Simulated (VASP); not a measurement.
# Ti3InC (Pm-3m) in VASP: relaxation of cell and atoms with PBEsol

Aim: the relaxation of cell and atoms of Ti3InC with PBEsol.

Program: VASP 6.6.1. These are calculated values, not measurements. Logs are shortened: lines on timing, memory, paths and dates and some standing lists are left out, and cuts for length are marked.

### 1 The cell of the first run

The structure is cubic, space group Pm-3m (No. 221). The conventional cell has a = 4.236 Å, b = 4.236 Å, c = 4.236 Å, α = 90.00°, β = 90.00°, γ = 90.00°. Ti (site symmetry 4/mmm) has 2 C at 2.12 Å within 2.8 Å. Within 3.9 Å of In (site symmetry m-3m) lie 12 Ti at 2.99 Å and 8 C at 3.67 Å. Within 2.8 Å of C (site symmetry m-3m) lie 6 Ti at 2.12 Å.

### 2 Relaxation of cell and atoms, PBEsol

Contents of INCAR:

```
PREC = Accurate
ENCUT = 600
EDIFF = 1E-7
ISMEAR = 0
SIGMA = 0.1
LREAL = F
LASPH = T
NELM = 80
ALGO = Normal
ISIF = 3
LWAVE = F
LCHARG = F
GGA = PS
IBRION = 2
NSW = 100
EDIFFG = -0.005
```

Contents of KPOINTS:

```
regular mesh
0
Gamma
  8 8 8
```

Contents of POSCAR:

```
Ti3InC
1.0
    4.2355610800      0.0000000000      0.0000000000
    0.0000000000      4.2355610800      0.0000000000
    0.0000000000      0.0000000000      4.2355610800
Ti In C
3 1 1
Direct
    0.5000000000      0.5000000000      0.0000000000
    0.5000000000      0.0000000000      0.5000000000
    0.0000000000      0.5000000000      0.5000000000
    0.0000000000      0.0000000000      0.0000000000
    0.5000000000      0.5000000000      0.5000000000
```

Potentials or basis: VASP PAW PBE potentials, release 64 (Ti_sv, In_d, C).

The run is started by

```
> cat potpaw_PBE.64/Ti_sv/POTCAR potpaw_PBE.64/In_d/POTCAR potpaw_PBE.64/C/POTCAR > POTCAR
> mpirun -np 1 vasp_std > vasp.out
```

OUTCAR:

```text
PREC = Accurate
   ENCUT = 600
   EDIFF = 1E-7
   ISMEAR = 0
   LREAL = F
   LASPH = T
   NELM = 80
   ISIF = 3
   GGA = PS
   IBRION = 2
   NSW = 100
   EDIFFG = -0.005

 ion  position               nearest neighbor table
   1  0.500  0.500  0.000-   5 2.12   5 2.12   4 2.99   4 2.99   4 2.99   4 2.99
   2  0.500  0.000  0.500-   5 2.12   5 2.12   4 2.99   4 2.99   4 2.99   4 2.99
   3  0.000  0.500  0.500-   5 2.12   5 2.12   4 2.99   4 2.99   4 2.99   4 2.99
   4  0.000  0.000  0.000-   1 2.99   2 2.99   3 2.99   2 2.99   3 2.99   1 2.99   3 2.99   3 2.99
                             1 2.99   2 2.99   2 2.99   1 2.99
   5  0.500  0.500  0.500-   1 2.12   2 2.12   3 2.12   1 2.12   2 2.12   3 2.12

  LATTYP: Found a simple cubic cell.
 ALAT       =     4.2355610800

  Lattice vectors:

 A1 = (   4.2355610800,   0.0000000000,   0.0000000000)
 A2 = (   0.0000000000,   4.2355610800,   0.0000000000)
 A3 = (   0.0000000000,   0.0000000000,   4.2355610800)

Analysis of symmetry for initial positions (statically):
=====================================================================
 Subroutine PRICEL returns:
 Original cell was already a primitive cell.

 Routine SETGRP: Setting up the symmetry group for a
 simple cubic supercell.

 Subroutine GETGRP returns: Found 48 space group operations
 (whereof 48 operations were pure point group operations)
 out of a pool of 48 trial point group operations.

The static configuration has the point symmetry O_h .

Analysis of symmetry for dynamics (positions and initial velocities):
=====================================================================
 Subroutine PRICEL returns:
 Original cell was already a primitive cell.

 Routine SETGRP: Setting up the symmetry group for a
 simple cubic supercell.

 Subroutine GETGRP returns: Found 48 space group operations
 (whereof 48 operations were pure point group operations)
 out of a pool of 48 trial point group operations.

The dynamic configuration has the point symmetry O_h .

 Subroutine INISYM returns: Found 48 space group operations
 (whereof 48 operations are pure point group operations),
 and found     1 'primitive' translations

----------------------------------------------------------------------------------------

                                     Primitive cell

  volume of cell :      75.9859

  direct lattice vectors                    reciprocal lattice vectors
     4.235561080  0.000000000  0.000000000     0.236096229  0.000000000  0.000000000
     0.000000000  4.235561080  0.000000000     0.000000000  0.236096229  0.000000000
     0.000000000  0.000000000  4.235561080     0.000000000  0.000000000  0.236096229

  length of vectors
     4.235561080  4.235561080  4.235561080     0.236096229  0.236096229  0.236096229

  position of ions in fractional coordinates (direct lattice)
     0.500000000  0.500000000  0.000000000
     0.500000000  0.000000000  0.500000000
     0.000000000  0.500000000  0.500000000
     0.000000000  0.000000000  0.000000000
     0.500000000  0.500000000  0.500000000

  ion indices of the primitive-cell ions
   primitive index   ion index
                 1           1
                 2           2
                 3           3
                 4           4
                 5           5

----------------------------------------------------------------------------------------

 KPOINTS: regular mesh

Automatic generation of k-mesh.
 Grid dimensions read from file:
 generate k-points for:    8    8    8

 Generating k-lattice:

  Cartesian coordinates                     Fractional coordinates (reciprocal lattice)
     0.029512029  0.000000000  0.000000000     0.125000000  0.000000000  0.000000000
     0.000000000  0.029512029  0.000000000     0.000000000  0.125000000  0.000000000
     0.000000000  0.000000000  0.029512029     0.000000000  0.000000000  0.125000000

  Length of vectors
     0.029512029  0.029512029  0.029512029

  Shift w.r.t. Gamma in fractional coordinates (k-lattice)
     0.000000000  0.000000000  0.000000000

 Subroutine IBZKPT returns following result:
 ===========================================

 Found     35 irreducible k-points:

 Following reciprocal coordinates:
            Coordinates               Weight
  0.000000  0.000000  0.000000      1.000000
  0.125000  0.000000  0.000000      6.000000
  0.250000  0.000000  0.000000      6.000000
  0.375000  0.000000  0.000000      6.000000
  0.500000  0.000000  0.000000      3.000000
  0.125000  0.125000  0.000000     12.000000
[... 16 lines left out ...]
  0.375000  0.375000  0.125000     24.000000
  0.500000  0.375000  0.125000     24.000000
 [... further k-points ...]
   k-points           NKPTS =     35   k-points in BZ     NKDIM =     35   number of bands    NBANDS=     31
   number of dos      NEDOS =    301   number of ions     NIONS =      5
   total plane-waves  NPLWV =  46656
   dimension x,y,z NGX =    36 NGY =   36 NGZ =   36
   dimension x,y,z NGXF=    72 NGYF=   72 NGZF=   72
   ions per type =               3   1   1
   NGX,Y,Z   is equivalent  to a cutoff of  14.13, 14.13, 14.13 a.u.
   NGXF,Y,Z  is equivalent  to a cutoff of  28.26, 28.26, 28.26 a.u.
 SYSTEM =  unknown system
   PREC   = accura    normal or accurate (medium, high low for compatibility)
   ISTART =      0    job   : 0-new  1-cont  2-samecut
   ICHARG =      2    charge: 1-file 2-atom 10-const
   ISPIN  =      1    spin polarized calculation?
   LNONCOLLINEAR =      F non collinear calculations
   LSORBIT =      F    spin-orbit coupling
   LASPH  =      T    aspherical Exc in radial PAW
   ENCUT  =  600.0 eV  44.10 Ry    6.64 a.u.   8.46  8.46  8.46*2*pi/ulx,y,z
   NELM   =     80;   NELMIN=  2; NELMDL= -5     # of ELM steps
   EDIFF  = 0.1E-06   stopping-criterion for ELM
   LREAL  =      F    real-space projection
   EDIFFG = -.5E-02   stopping-criterion for IOM
   NSW    =    100    number of steps for IOM
   IBRION =      2    ionic relax: 0-MD 1-quasi-New 2-CG
   NFREE  =      1    steps in history (QN), initial steepest desc. (CG)
   ISIF   =      3    stress and relaxation
   ISYM   =      2    0-nonsym 1-usesym 2-fastsym
   POTIM  = 0.5000    time-step for ionic-motion
   TEBEG  =    0.0;   TEEND  =   0.0 temperature during run
   PSTRESS=    0.0 pullay stress
   NELECT =      53.0000    total number of electrons
   NUPDOWN=      -1.0000    fix difference up-down
   EMIN   =  10.00;   EMAX   =-10.00  energy-range for DOS
   EFERMI =   0.00;   METHOD = LEGACY
   ISMEAR =     0;   SIGMA  =   0.10  broadening in eV -4-tet -1-fermi 0-gaus
   EFERMI_NEDOS =   21; number of points for ismear=-14 and -15
   IALGO  =     38    algorithm
   IMIX   =      4    mixing-type and parameters
     AMIX     =   0.40;   BMIX     =  1.00
     AMIX_MAG =   1.60;   BMIX_MAG =  1.00
  volume/ion in A,a.u.               =      15.20       102.56
  Fermi-wavevector in a.u.,A,eV,Ry     =   1.451853  2.743603 28.679391  2.107876
  Thomas-Fermi vector in A             =   2.569302
   LORBIT       =      0    0 simple, 1 ext, 2 COOP (PROOUT), +10 PAW based schemes
   GGA     = PS    functional components
   LHFCALC =     F    Hartree Fock is set to
   AEXX    =    0.0000 exact exchange contribution
   IVDW    =     0    specifies the selected vdW correction
   LEPSILON=     F    determine dielectric tensor
   LRPA    =     F    only Hartree local field effects (RPA)
 conjugate gradient relaxation of ions
 non-spin polarized calculation
 Gauss-broadening in eV      SIGMA  =   0.10
  energy-cutoff  :      600.00
  volume of cell :       75.99
 maximum number of plane-waves:      2560
 NGX is ok and might be reduce to    36
   NGX = 17   NGY = 17   NGZ = 17

--------------------------------------- Ionic step        1  -------------------------------------------

 number of electron      52.9999990 magnetization

 Free energy of the ion-electron system (eV)
  ---------------------------------------------------
  ext. energy  EPLUGINS =         0.00000000
  ---------------------------------------------------
  free energy    TOTEN  =       -40.74222512 eV

  energy without entropy =      -40.72339124  energy(sigma->0) =      -40.73280818

------------------------ aborting loop because EDIFF is reached ----------------------------------------

  FORCE on cell =-STRESS in cart. coord.  units (eV):
  Direction    XX          YY          ZZ          XY          YZ          ZX
  --------------------------------------------------------------------------------------
  -------------------------------------------------------------------------------------
  Total       -1.8159333     -1.8159333     -1.8159333     -0.0000000     -0.0000000     -0.0000000
  in kB      -38.2893167    -38.2893167    -38.2893167     -0.0000000     -0.0000000     -0.0000000
  external PRESSURE =     -38.2893167 kB  Pullay stress =       0.0000000 kB
[... 63 lines left out ...]
  energy  without entropy=      -40.7193712164  energy(sigma->0) =      -40.72831526

--------------------------------------- Ionic step        3  -------------------------------------------

 number of electron      52.9999994 magnetization

 Free energy of the ion-electron system (eV)
  ---------------------------------------------------
  ext. energy  EPLUGINS =         0.00000000
  ---------------------------------------------------
  free energy    TOTEN  =       -40.76559999 eV

  energy without entropy =      -40.74723157  energy(sigma->0) =      -40.75641578

 E-fermi :   9.4727     XC(G=0): -12.0380

 val. band max:        9.4720810036   @ k =   0.3750   0.3750   0.0000
 cond. band min:       9.4762683543   @ k =   0.5000   0.3750   0.0000
 fundamental gap:      0.0041873507
 Fermi energy:         9.4727111341

 k-point     1 :       0.0000    0.0000    0.0000
  band No.  band energies     occupation
      1     -47.2775      2.00000
      2     -47.1732      2.00000
      3     -47.1732      2.00000
      4     -23.8157      2.00000
      5     -23.8157      2.00000
      6     -23.8157      2.00000
[... 805 lines left out ...]
     30      10.5135      0.00000
     31      10.7840      0.00000

 [... further k-points ...]

------------------------ aborting loop because EDIFF is reached ----------------------------------------

  FORCE on cell =-STRESS in cart. coord.  units (eV):
  Direction    XX          YY          ZZ          XY          YZ          ZX
  --------------------------------------------------------------------------------------
  -------------------------------------------------------------------------------------
  Total       -0.0049672     -0.0049672     -0.0049672      0.0000000      0.0000000      0.0000000
  in kB       -0.1074288     -0.1074288     -0.1074288      0.0000000      0.0000000      0.0000000
  external PRESSURE =      -0.1074288 kB  Pullay stress =       0.0000000 kB
[... 20 lines left out ...]
  FREE ENERGIE OF THE ION-ELECTRON SYSTEM (eV)
  ---------------------------------------------------
  free  energy   TOTEN  =       -40.7655999950 eV

  energy  without entropy=      -40.7472315666  energy(sigma->0) =      -40.75641578

 reached required accuracy - stopping structural energy minimisation
```

Run time: 3.8 min. Hardware: 1 thread of AMD EPYC 7R13 (Zen 3), shared host; peak memory 0.25 GiB.

Results:

| Quantity | Value |
| --- | --- |
| Free energy | -40.7656 eV |
| Relaxed volume | 14.82 Å³/atom |
| Relaxed cell | a = 4.200 Å, b = 4.200 Å, c = 4.200 Å, α = 90.00°, β = 90.00°, γ = 90.00° |
| Space group after relaxing (to 0.1 Å) | Pm-3m (No. 221) |
| Energy gained by relaxing | 4.7 meV/atom |
| Ionic steps | 3 |
| Pressure after relaxing | 0.0 GPa |
| Band gap on the k mesh | zero (an odd number of electrons rules out a gap without spin polarisation) |

The path:
| step | energy change (eV) | largest force (eV/Å) | pressure (GPa) | volume (Å³) |
| --- | --- | --- | --- | --- |
| 1 | 0.0000 | 0.0000 | -3.83 | 75.99 |
| 2 | 0.0050 | 0.0000 | 4.65 | 72.06 |
| 3 | -0.0234 | 0.0000 | -0.01 | 74.08 |

Final structure:
```xyz
5
Lattice="4.1998 0.0000 0.0000 0.0000 4.1998 0.0000 0.0000 0.0000 4.1998" Properties=species:S:1:pos:R:3 pbc="T T T"
Ti    2.0999    2.0999    0.0000
Ti    2.0999    0.0000    2.0999
Ti    0.0000    2.0999    2.0999
In    0.0000    0.0000    0.0000
C     2.0999    2.0999    2.0999
```

Caveat: the PAW data sets were made with another functional, which shifts forces and pressure a little; spin-orbit coupling is left out, which moves the levels of the heavy elements.
